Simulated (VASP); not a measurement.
# TaO2 (P4_2/mnm) in VASP: further runs

The runs below take TaO2 through single point, relaxation of cell and atoms, with PBEsol.

Program: VASP 6.6.1. These are calculated values, not measurements. Logs are shortened: lines on timing, memory, paths and dates and some standing lists are left out, and cuts for length are marked.

## Step 1: The cell of the first run

It takes space group P4_2/mnm (No. 136, tetragonal). The conventional cell has a = 4.904 Å, b = 4.904 Å, c = 2.911 Å, α = 90.00°, β = 90.00°, γ = 90.00°. Within 2.7 Å of Ta (site symmetry mmm) lie 6 O at 2.03 to 2.05 Å. O (site symmetry m2m) has 3 Ta at 2.03 to 2.05 Å within 2.7 Å.

## Step 2: Single point, PBEsol

Contents of INCAR:

```
SYSTEM = TaO2
  PREC = Accurate
  ENCUT = 520
  EDIFF = 1E-6
  ISMEAR = 0
  SIGMA = 0.1
  LREAL = .False.
  LASPH = .True.
  NELM = 80
  ALGO = Normal
  ISIF = 2
  LWAVE = .False.
  LCHARG = .False.
  GGA = PS
  NBANDS = 32
```

Contents of KPOINTS:

```
regular mesh
0
Gamma
  4 4 4
  0 0 0
```

Contents of POSCAR:

```
TaO2
1.0
    4.9043232851      0.0000000000      0.0000000000
    0.0000000000      4.9043232851      0.0000000000
    0.0000000000      0.0000000000      2.9105181716
Ta O
2 4
Direct
    0.0000000000      0.0000000000      0.5000000000
    0.5000000000      0.5000000000      0.0000000000
    0.7079648824      0.2920351176      0.5000000000
    0.2920351176      0.7079648824      0.5000000000
    0.2079648824      0.2079648824      0.0000000000
    0.7920351176      0.7920351176      0.0000000000
```

Potentials or basis: VASP PAW PBE potentials, release 64 (Ta_pv, O).

The run is started by

```
> cat potpaw_PBE.64/Ta_pv/POTCAR potpaw_PBE.64/O/POTCAR > POTCAR
> mpirun -np 1 vasp_std > vasp.out
```

OUTCAR:

```text
SYSTEM = TaO2
   PREC = Accurate
   ENCUT = 520
   EDIFF = 1E-6
   ISMEAR = 0
   LREAL = .False.
   LASPH = .True.
   NELM = 80
   ISIF = 2
   GGA = PS

 ion  position               nearest neighbor table
   1  0.000  0.000  0.500-   3 2.03   4 2.03   5 2.05   6 2.05   5 2.05   6 2.05
   2  0.500  0.500  0.000-   5 2.03   6 2.03   3 2.05   4 2.05   3 2.05   4 2.05
   3  0.708  0.292  0.500-   1 2.03   2 2.05   2 2.05
   4  0.292  0.708  0.500-   1 2.03   2 2.05   2 2.05
   5  0.208  0.208  0.000-   2 2.03   1 2.05   1 2.05
   6  0.792  0.792  0.000-   2 2.03   1 2.05   1 2.05

  LATTYP: Found a simple tetragonal cell.
 ALAT       =     4.9043232851
 C/A-ratio  =     0.5934596890

  Lattice vectors:

 A1 = (   4.9043232851,   0.0000000000,   0.0000000000)
 A2 = (   0.0000000000,   4.9043232851,   0.0000000000)
 A3 = (   0.0000000000,   0.0000000000,   2.9105181716)

Analysis of symmetry for initial positions (statically):
=====================================================================
 Subroutine PRICEL returns:
 Original cell was already a primitive cell.

 Routine SETGRP: Setting up the symmetry group for a
 simple tetragonal supercell.

 Subroutine GETGRP returns: Found 16 space group operations
 (whereof  8 operations were pure point group operations)
 out of a pool of 16 trial point group operations.

The static configuration has the point symmetry D_2h.
 The point group associated with its full space group is D_4h.

Analysis of symmetry for dynamics (positions and initial velocities):
=====================================================================
 Subroutine PRICEL returns:
 Original cell was already a primitive cell.

 Routine SETGRP: Setting up the symmetry group for a
 simple tetragonal supercell.

 Subroutine GETGRP returns: Found 16 space group operations
 (whereof  8 operations were pure point group operations)
 out of a pool of 16 trial point group operations.

The dynamic configuration has the point symmetry D_2h.
 The point group associated with its full space group is D_4h.

 Subroutine INISYM returns: Found 16 space group operations
 (whereof  8 operations are pure point group operations),
 and found     1 'primitive' translations

----------------------------------------------------------------------------------------

                                     Primitive cell

  volume of cell :      70.0049

  direct lattice vectors                    reciprocal lattice vectors
     4.904323285  0.000000000  0.000000000     0.203901730  0.000000000  0.000000000
     0.000000000  4.904323285  0.000000000     0.000000000  0.203901730  0.000000000
     0.000000000  0.000000000  2.910518172     0.000000000  0.000000000  0.343581432

  length of vectors
     4.904323285  4.904323285  2.910518172     0.203901730  0.203901730  0.343581432

  position of ions in fractional coordinates (direct lattice)
     0.000000000  0.000000000  0.500000000
     0.500000000  0.500000000  0.000000000
     0.707964882  0.292035118  0.500000000
     0.292035118  0.707964882  0.500000000
     0.207964882  0.207964882  0.000000000
     0.792035118  0.792035118  0.000000000

  ion indices of the primitive-cell ions
   primitive index   ion index
                 1           1
                 2           2
                 3           3
                 4           4
                 5           5
                 6           6

----------------------------------------------------------------------------------------

 KPOINTS: regular mesh

Automatic generation of k-mesh.
 Grid dimensions read from file:
 generate k-points for:    4    4    4

 Generating k-lattice:

  Cartesian coordinates                     Fractional coordinates (reciprocal lattice)
     0.050975432  0.000000000  0.000000000     0.250000000  0.000000000  0.000000000
     0.000000000  0.050975432  0.000000000     0.000000000  0.250000000  0.000000000
     0.000000000  0.000000000  0.085895358     0.000000000  0.000000000  0.250000000

  Length of vectors
     0.050975432  0.050975432  0.085895358

  Shift w.r.t. Gamma in fractional coordinates (k-lattice)
     0.000000000  0.000000000  0.000000000

 Subroutine IBZKPT returns following result:
 ===========================================

 Found     18 irreducible k-points:

 Following reciprocal coordinates:
            Coordinates               Weight
  0.000000  0.000000  0.000000      1.000000
  0.250000  0.000000  0.000000      4.000000
  0.500000  0.000000  0.000000      2.000000
  0.250000  0.250000  0.000000      4.000000
  0.500000  0.250000  0.000000      4.000000
  0.500000  0.500000  0.000000      1.000000
[... 10 lines left out ...]
  0.500000  0.250000  0.500000      4.000000
  0.500000  0.500000  0.500000      1.000000
   k-points           NKPTS =     18   k-points in BZ     NKDIM =     18   number of bands    NBANDS=     32
   number of dos      NEDOS =    301   number of ions     NIONS =      6
[... 53 lines left out ...]

 number of electron      45.9999986 magnetization

 Free energy of the ion-electron system (eV)
  ---------------------------------------------------
  ext. energy  EPLUGINS =         0.00000000
  ---------------------------------------------------
  free energy    TOTEN  =       -61.70729588 eV

  energy without entropy =      -61.68706680  energy(sigma->0) =      -61.69718134

 E-fermi :   5.9700     XC(G=0): -11.7249

 val. band max:        5.9252142463   @ k =   0.2500   0.0000   0.5000
 cond. band min:       5.9828823189   @ k =   0.2500   0.2500   0.2500
 fundamental gap:      0.0576680726
 Fermi energy:         5.9700146750

 k-point     1 :       0.0000    0.0000    0.0000
  band No.  band energies     occupation
      1     -30.7037      2.00000
      2     -30.7037      2.00000
      3     -30.4789      2.00000
      4     -30.4789      2.00000
      5     -30.2977      2.00000
      6     -30.2642      2.00000
[... 24 lines left out ...]
     31      12.1692      0.00000
     32      12.1692      0.00000

 k-point     2 :       0.2500    0.0000    0.0000
  band No.  band energies     occupation
      1     -30.6813      2.00000
      2     -30.6801      2.00000
      3     -30.5051      2.00000
      4     -30.5038      2.00000
      5     -30.2928      2.00000
      6     -30.2691      2.00000
[... 24 lines left out ...]
     31      11.7963      0.00000
     32      11.8403      0.00000

 k-point     3 :       0.5000    0.0000    0.0000
  band No.  band energies     occupation
      1     -30.6477      2.00000
      2     -30.6477      2.00000
      3     -30.5400      2.00000
      4     -30.5400      2.00000
      5     -30.2809      2.00000
      6     -30.2809      2.00000
[... 24 lines left out ...]
     31      11.4207      0.00000
     32      11.4207      0.00000

 k-point     4 :       0.2500    0.2500    0.0000
  band No.  band energies     occupation
      1     -30.7098      2.00000
      2     -30.6480      2.00000
      3     -30.5397      2.00000
      4     -30.4747      2.00000
      5     -30.2893      2.00000
      6     -30.2726      2.00000
[... 24 lines left out ...]
     31      11.4200      0.00000
     32      12.1184      0.00000

 k-point     5 :       0.5000    0.2500    0.0000
  band No.  band energies     occupation
      1     -30.6882      2.00000
      2     -30.6882      2.00000
      3     -30.4987      2.00000
      4     -30.4987      2.00000
      5     -30.2809      2.00000
      6     -30.2809      2.00000
[... 374 lines left out ...]
     31      13.6573      0.00000
     32      13.6573      0.00000

 k-point    16 :       0.2500    0.2500    0.5000
  band No.  band energies     occupation
      1     -31.1486      2.00000
      2     -31.1416      2.00000
      3     -30.5684      2.00000
      4     -30.5590      2.00000
      5     -30.3464      2.00000
      6     -30.3455      2.00000
[... 24 lines left out ...]
     31      12.3691      0.00000
     32      13.4497      0.00000

 k-point    17 :       0.5000    0.2500    0.5000
  band No.  band energies     occupation
      1     -31.1449      2.00000
      2     -31.1449      2.00000
      3     -30.5641      2.00000
      4     -30.5641      2.00000
      5     -30.3463      2.00000
      6     -30.3463      2.00000
[... 24 lines left out ...]
     31      13.0801      0.00000
     32      13.0801      0.00000

 k-point    18 :       0.5000    0.5000    0.5000
  band No.  band energies     occupation
      1     -31.1405      2.00000
      2     -31.1405      2.00000
      3     -30.5693      2.00000
      4     -30.5693      2.00000
      5     -30.3470      2.00000
      6     -30.3470      2.00000
[... 24 lines left out ...]
     31      12.0657      0.00000
     32      12.0657      0.00000

------------------------ aborting loop because EDIFF is reached ----------------------------------------

  FORCE on cell =-STRESS in cart. coord.  units (eV):
  Direction    XX          YY          ZZ          XY          YZ          ZX
  --------------------------------------------------------------------------------------
  -------------------------------------------------------------------------------------
  Total        0.2963080      0.2963080      0.4194671      0.0000000      0.0000000      0.0000000
  in kB        6.7814942      6.7814942      9.6001925      0.0000000      0.0000000      0.0000000
  external PRESSURE =       7.7210603 kB  Pullay stress =       0.0000000 kB

 VOLUME and BASIS-vectors are now :
 -----------------------------------------------------------------------------
  energy-cutoff  :      520.00
  volume of cell :       70.00
      direct lattice vectors                 reciprocal lattice vectors
     4.904323285  0.000000000  0.000000000     0.203901730  0.000000000  0.000000000
     0.000000000  4.904323285  0.000000000     0.000000000  0.203901730  0.000000000
     0.000000000  0.000000000  2.910518172     0.000000000  0.000000000  0.343581432

 POSITION                                       TOTAL-FORCE (eV/Angst)
 -----------------------------------------------------------------------------------
      0.00000      0.00000      1.45526         0.000000      0.000000      0.000000
      2.45216      2.45216      0.00000         0.000000      0.000000      0.000000
      3.47209      1.43223      1.45526         0.009829     -0.009829      0.000000
      1.43223      3.47209      1.45526        -0.009829      0.009829      0.000000
      1.01993      1.01993      0.00000         0.009829      0.009829      0.000000
      3.88440      3.88440      0.00000        -0.009829     -0.009829      0.000000
 -----------------------------------------------------------------------------------
    total drift:                                0.000000      0.000000     -0.000000

  FREE ENERGIE OF THE ION-ELECTRON SYSTEM (eV)
  ---------------------------------------------------
  free  energy   TOTEN  =       -61.7072958845 eV

  energy  without entropy=      -61.6870668043  energy(sigma->0) =      -61.69718134
```

Run time: 32 s. Hardware: 1 thread of Intel Xeon 8259CL, shared host; peak memory 0.19 GiB.

Results:

```
Free energy            : -61.7073 eV
Pressure               : 0.8 GPa
Largest force          : 0.014 eV/Å
Band gap on the k mesh : zero (bands 23 and 24 overlap by 2.57 eV)
```

Forces on the atoms (eV/Å):
```
Ta   0.000  0.000  0.000
Ta   0.000  0.000  0.000
O    0.010 -0.010  0.000
O   -0.010  0.010  0.000
O    0.010  0.010  0.000
O   -0.010 -0.010  0.000
```

Levels at points of the mesh, in eV from the Fermi level:
| k point | band 20 | band 21 | band 22 | band 23 | band 24 | band 25 | band 26 | band 27 |
| --- | --- | --- | --- | --- | --- | --- | --- | --- |
| (0.00, 0.00, 0.00) | -4.41 | -4.26 | -3.68 | -1.72 | -1.33 | 0.28 | 1.20 | 1.20 |
| (0.50, 0.00, 0.00) | -4.99 | -4.39 | -4.39 | -0.74 | -0.74 | 1.96 | 1.96 | 2.02 |
| (0.50, 0.50, 0.00) | -5.07 | -4.62 | -4.62 | -1.56 | -1.56 | 1.26 | 1.26 | 2.38 |
| (0.00, 0.00, 0.50) | -5.92 | -4.90 | -4.90 | 1.00 | 1.00 | 1.16 | 1.16 | 3.33 |
| (0.50, 0.00, 0.50) | -5.58 | -4.73 | -4.73 | -0.79 | -0.79 | 1.93 | 1.93 | 3.39 |
| (0.50, 0.50, 0.50) | -5.05 | -4.32 | -4.32 | 0.54 | 0.54 | 0.65 | 0.65 | 3.44 |

Caveat: the k points lie up to 0.54 Å⁻¹ apart, too coarse for converged energies and pressures of a metal; the PAW data sets were made with another functional, which shifts forces and pressure a little; spin-orbit coupling is left out, which moves the levels of the heavy elements.

## Step 3: Relaxation of cell and atoms, PBEsol

This run uses another cell than the first one, of 12.02 Å³/atom.

Contents of INCAR:

```
SYSTEM = TaO2
PREC = Accurate
ENCUT = 600
EDIFF = 1E-7
ISMEAR = 0
SIGMA = 0.1
LREAL = .False.
LASPH = .True.
NELM = 60
ALGO = Normal
ISIF = 3
LWAVE = .False.
LCHARG = .False.
GGA = PS
IBRION = 2
NSW = 80
EDIFFG = -0.01
```

Contents of KPOINTS:

```
Automatic mesh
0
Gamma
  2 2 2
  0 0 0
```

Contents of POSCAR:

```
TaO2
1.0
    5.0071460000      0.0000000000      0.0000000000
    0.0000000000      5.0071460000      0.0000000000
    0.0000000000      0.0000000000      2.8761010000
Ta O
2 4
Direct
    0.0000000000      0.0000000000      0.5000000000
    0.5000000000      0.5000000000      0.0000000000
    0.7147240000      0.2852760000      0.5000000000
    0.2852760000      0.7147240000      0.5000000000
    0.2147240000      0.2147240000      0.0000000000
    0.7852760000      0.7852760000      0.0000000000
```

Potentials or basis: VASP PAW PBE potentials, release 64 (Ta_pv, O).

The run is started by

```
> cat potpaw_PBE.64/Ta_pv/POTCAR potpaw_PBE.64/O/POTCAR > POTCAR
> mpirun -np 1 vasp_std > vasp.out
```

It took 99 s on 1 thread of Intel Xeon 8259CL, shared host; peak memory 0.2 GiB.

The run converged. Its results:

```yaml
Free_energy: -62.5684 eV
Relaxed_volume: 11.52 Å³/atom
Relaxed_cell: a = 5.014 Å, b = 5.014 Å, c = 2.749 Å, α = 90.00°, β = 90.00°, γ = 90.00°
Space_group_after_relaxing_to_0.1_Å: P4_2/mnm (No. 136)
Energy_gained_by_relaxing: 34.8 meV/atom
Ionic_steps: 9
Pressure_after_relaxing: 0.0 GPa
Band_gap_on_the_k_mesh: zero (bands 23 and 24 overlap by 3.07 eV)
```

Step by step:
```tsv
step	energy change (eV)	largest force (eV/Å)	pressure (GPa)	volume (Å³)
1	0.0000	0.3925	-9.78	72.11
2	0.1043	0.5576	22.60	64.69
3	-0.1416	0.4924	2.52	68.77
4	-0.2078	0.0098	0.76	68.94
5	-0.2080	0.0348	0.83	68.93
6	-0.2074	0.0036	-1.28	69.45
7	-0.2087	0.0183	-0.06	69.15
8	-0.2087	0.0186	-0.04	69.14
9	-0.2087	0.0004	0.03	69.13
```

Final structure:
```
Ta O
1.0
     5.01428    0.00000    0.00000
     0.00000    5.01428    0.00000
     0.00000    0.00000    2.74938
Ta O
2 4
Direct
  0.00000 0.00000 0.50000
  0.50000 0.50000 0.00000
  0.71937 0.28063 0.50000
  0.28063 0.71937 0.50000
  0.21937 0.21937 0.00000
  0.78063 0.78063 0.00000
```

Levels at points of the mesh, in eV from the Fermi level:
| k point | band 21 | band 22 | band 23 | band 24 | band 25 | band 26 |
| --- | --- | --- | --- | --- | --- | --- |
| (0.00, 0.00, 0.00) | -2.24 | -1.95 | -1.26 | -0.92 | 1.30 | 3.16 |
| (0.50, 0.00, 0.00) | -2.73 | -2.73 | -0.26 | -0.26 | 3.33 | 3.33 |
| (0.50, 0.50, 0.00) | -2.55 | -2.55 | -1.12 | -1.12 | 3.22 | 3.22 |
| (0.00, 0.00, 0.50) | -3.26 | -3.26 | 1.95 | 1.95 | 2.76 | 2.76 |
| (0.50, 0.00, 0.50) | -3.07 | -3.07 | 0.26 | 0.26 | 3.24 | 3.24 |
| (0.50, 0.50, 0.50) | -2.68 | -2.68 | 1.42 | 1.42 | 2.27 | 2.27 |

Caveat: the k points lie up to 1.14 Å⁻¹ apart in the final cell, too coarse for converged energies and pressures of a metal; the PAW data sets were made with another functional, which shifts forces and pressure a little; spin-orbit coupling is left out, which moves the levels of the heavy elements.

## Step 4: Single point, PBEsol

Contents of INCAR:

```
PREC = Accurate
ENCUT = 520
EDIFF = 1E-7
ISMEAR = 0
SIGMA = 0.1
LREAL = False
LASPH = True
NELM = 80
ALGO = Normal
ISIF = 2
LWAVE = False
LCHARG = False
GGA = PS
NBANDS = 32
```

Contents of KPOINTS:

```
Automatic mesh
0
Gamma
  4 4 6
```

Contents of POSCAR:

```
TaO2
1.0
    4.9572554864      0.0000000000      0.0000000000
    0.0000000000      4.9572554864      0.0000000000
    0.0000000000      0.0000000000      2.8460477394
Ta O
2 4
Direct
    0.0000000000      0.0000000000      0.5000000000
    0.5000000000      0.5000000000      0.0000000000
    0.7147307482      0.2852692518      0.5000000000
    0.2852692518      0.7147307482      0.5000000000
    0.2147307482      0.2147307482      0.0000000000
    0.7852692518      0.7852692518      0.0000000000
```

The run is started by

```
> cat potpaw_PBE.64/Ta_pv/POTCAR potpaw_PBE.64/O/POTCAR > POTCAR
> mpirun -np 1 vasp_std > vasp.out
```

Wall time 53 s (1 thread of Intel Xeon 8259CL, shared host); peak memory 0.21 GiB.

The run converged. Its results:

* Free energy: -61.6933 eV
* Pressure: 0.8 GPa
* Largest force: 0.006 eV/Å
* Band gap on the k mesh: zero (bands 23 and 24 overlap by 2.79 eV)

Forces in eV/Å, atoms in the order of the input:
```
Ta   0.000  0.000  0.000
Ta   0.000  0.000  0.000
O   -0.004  0.004  0.000
O    0.004 -0.004  0.000
O   -0.004 -0.004  0.000
O    0.004  0.004  0.000
```

Stress tensor (GPa, compression positive):
```
0.72 0.00 0.00
0.00 0.72 0.00
0.00 0.00 0.87
```

Levels at points of the mesh, in eV from the Fermi level:
| k point | band 21 | band 22 | band 23 | band 24 | band 25 | band 26 |
| --- | --- | --- | --- | --- | --- | --- |
| (0.00, 0.00, 0.00) | -3.65 | -3.14 | -1.75 | -1.35 | 0.45 | 1.83 |
| (0.50, 0.00, 0.00) | -3.88 | -3.88 | -0.76 | -0.76 | 2.33 | 2.33 |
| (0.50, 0.50, 0.00) | -3.98 | -3.98 | -1.59 | -1.59 | 1.89 | 1.89 |
| (0.00, 0.00, 0.50) | -4.41 | -4.41 | 1.20 | 1.20 | 1.66 | 1.66 |
| (0.50, 0.00, 0.50) | -4.25 | -4.25 | -0.53 | -0.53 | 2.26 | 2.26 |
| (0.50, 0.50, 0.50) | -3.83 | -3.83 | 0.70 | 0.70 | 1.15 | 1.15 |

Caveat: the k points lie up to 0.37 Å⁻¹ apart, too coarse for converged energies and pressures of a metal; the PAW data sets were made with another functional, which shifts forces and pressure a little; spin-orbit coupling is left out, which moves the levels of the heavy elements.

## Step 5: The runs side by side

| task | cell | k mesh | cutoff (eV) | gap on the mesh (eV) | pressure (GPa) | largest force (eV/Å) |
| --- | --- | --- | --- | --- | --- | --- |
| single point | a = 4.904, b = 4.904, c = 2.911 Å, 6 atoms, atomic positions A | 4 × 4 × 4 | 520 | none | 0.8 | 0.01 |
| relaxation of cell and atoms | relaxed from a = 5.007, b = 5.007, c = 2.876 Å, 6 atoms, atomic positions B | 2 × 2 × 2 | 600 | none | 0.0 | - |
| single point | a = 4.957, b = 4.957, c = 2.846 Å, 6 atoms, atomic positions B | 4 × 4 × 6 | 520 | none | 0.8 | 0.01 |

Alike in all rows: level PBEsol; potentials or basis VASP PAW PBE potentials, release 64 (Ta_pv, O); no spin polarisation; smearing gaussian 0.1 eV.

Caveats: all runs use coarse meshes; the PAW data sets were made with another functional, which shifts forces and pressure a little; spin-orbit coupling is left out, which moves the levels of the heavy elements.

Total energies depend on the potentials used, so only differences within one code and one set of settings carry meaning.
